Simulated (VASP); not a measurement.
# Ba7Pd4O12 (a cell with a defect): single point with PBE

The system is Ba7Pd4O12 (a cell with a defect).

```
CELL_PARAMETERS angstrom
0.00000 0.00000 7.59848
0.00000 -8.08138 0.00000
6.60326 2.02034 -1.89962
ATOMIC_POSITIONS crystal
Ba 0.29817 0.32906 0.25324
Ba 0.17530 0.66713 0.70546
Ba 0.33162 0.79672 0.27811
Ba 0.40496 0.16003 0.62841
Ba 0.81222 0.31069 0.31250
Ba 0.69106 0.68187 0.71294
Ba 0.85302 0.85363 0.32744
Pd 0.00119 0.00607 0.99380
Pd 0.98335 0.48943 0.99205
Pd 0.49743 0.99295 0.00454
Pd 0.51625 0.50608 0.00707
O 0.93887 0.24837 0.00013
O 0.09576 0.08153 0.30292
O 0.43734 0.46872 0.70170
O 0.02491 0.75123 0.01045
O 0.06264 0.57289 0.30536
O 0.42680 0.88085 0.69672
O 0.47230 0.24815 0.99795
O 0.55222 0.08089 0.30957
O 0.92758 0.43172 0.69744
O 0.55808 0.75948 0.04185
O 0.58420 0.56836 0.31373
O 0.93585 0.91414 0.69979
```

```json
{
 "Program": "VASP 6.6.1",
 "Task": "single point",
 "Functional": "PBE",
 "Potentials or basis": "VASP PAW PBE potentials, release 64 (Ba_sv, Pd, O)",
 "Cutoff": "520 eV",
 "k mesh": "2 × 2 × 2",
 "Occupations": "fermi-dirac, width 0.05 eV",
 "Spin": "no spin polarisation",
 "Dipole correction": "no",
 "Further INCAR settings": "LREAL = Auto; ALGO = Fast; EDIFF = 1e-06; NBANDS = 108"
}
```

```
Pressure               : 7.4 GPa
Largest force          : 0.201 eV/Å
Band gap on the k mesh : none (metal or under the smearing width)
```

Forces on the atoms (eV/Å):
```
Ba   0.060 -0.044 -0.060
Ba   0.012 -0.013 -0.009
Ba   0.041  0.026  0.002
Ba  -0.196  0.025 -0.025
Ba  -0.021  0.023 -0.017
Ba   0.023 -0.017  0.094
Ba  -0.067 -0.011  0.022
Pd  -0.030  0.015 -0.002
Pd  -0.015 -0.011 -0.017
Pd  -0.026 -0.006 -0.001
Pd  -0.022  0.013  0.031
O   -0.102 -0.004  0.042
O    0.019  0.007 -0.010
O    0.069 -0.123  0.018
O   -0.027 -0.004 -0.101
O   -0.041 -0.017 -0.049
O    0.090  0.106 -0.012
O    0.080  0.008  0.094
O   -0.001  0.023  0.038
O    0.093  0.123 -0.013
O   -0.068  0.006 -0.073
O   -0.042 -0.015  0.043
O    0.169 -0.109  0.006
```

Stress tensor (GPa, compression positive):
```
 7.87  0.03 -0.32
 0.03  7.41  0.12
-0.32  0.12  6.83
```

Levels at points of the mesh, in eV from the Fermi level:
```csv
k point,band 89,band 90,band 91,band 92,band 93,band 94
"(0.00, 0.00, 0.00)",-0.17,-0.10,-0.02,0.23,0.76,0.92
"(0.50, 0.00, 0.00)",-0.17,-0.06,-0.06,0.06,0.76,0.91
"(0.00, 0.50, 0.00)",-0.22,-0.15,-0.06,0.03,1.89,1.99
"(0.50, 0.50, 0.00)",-0.22,-0.15,-0.13,-0.02,1.93,2.00
"(0.00, 0.00, 0.50)",-0.17,-0.14,0.00,0.19,0.60,0.85
"(0.50, 0.00, 0.50)",-0.19,-0.10,-0.08,0.03,0.65,0.73
"(0.00, 0.50, 0.50)",-0.21,-0.17,-0.07,0.01,1.87,1.98
"(0.50, 0.50, 0.50)",-0.21,-0.14,-0.11,-0.06,1.93,2.00
```

Run time: 17 min on 1 thread of Intel(R) Xeon(R) Platinum 8259CL CPU @ 2.50GHz (Skylake/Cascade Lake), on a shared host, peak memory 0.57 GiB.

Caveat: the k mesh is coarse (spacing up to 0.48 Å⁻¹), so the values aren't converged. Spin-orbit coupling is left out, which matters for the levels of Ba.
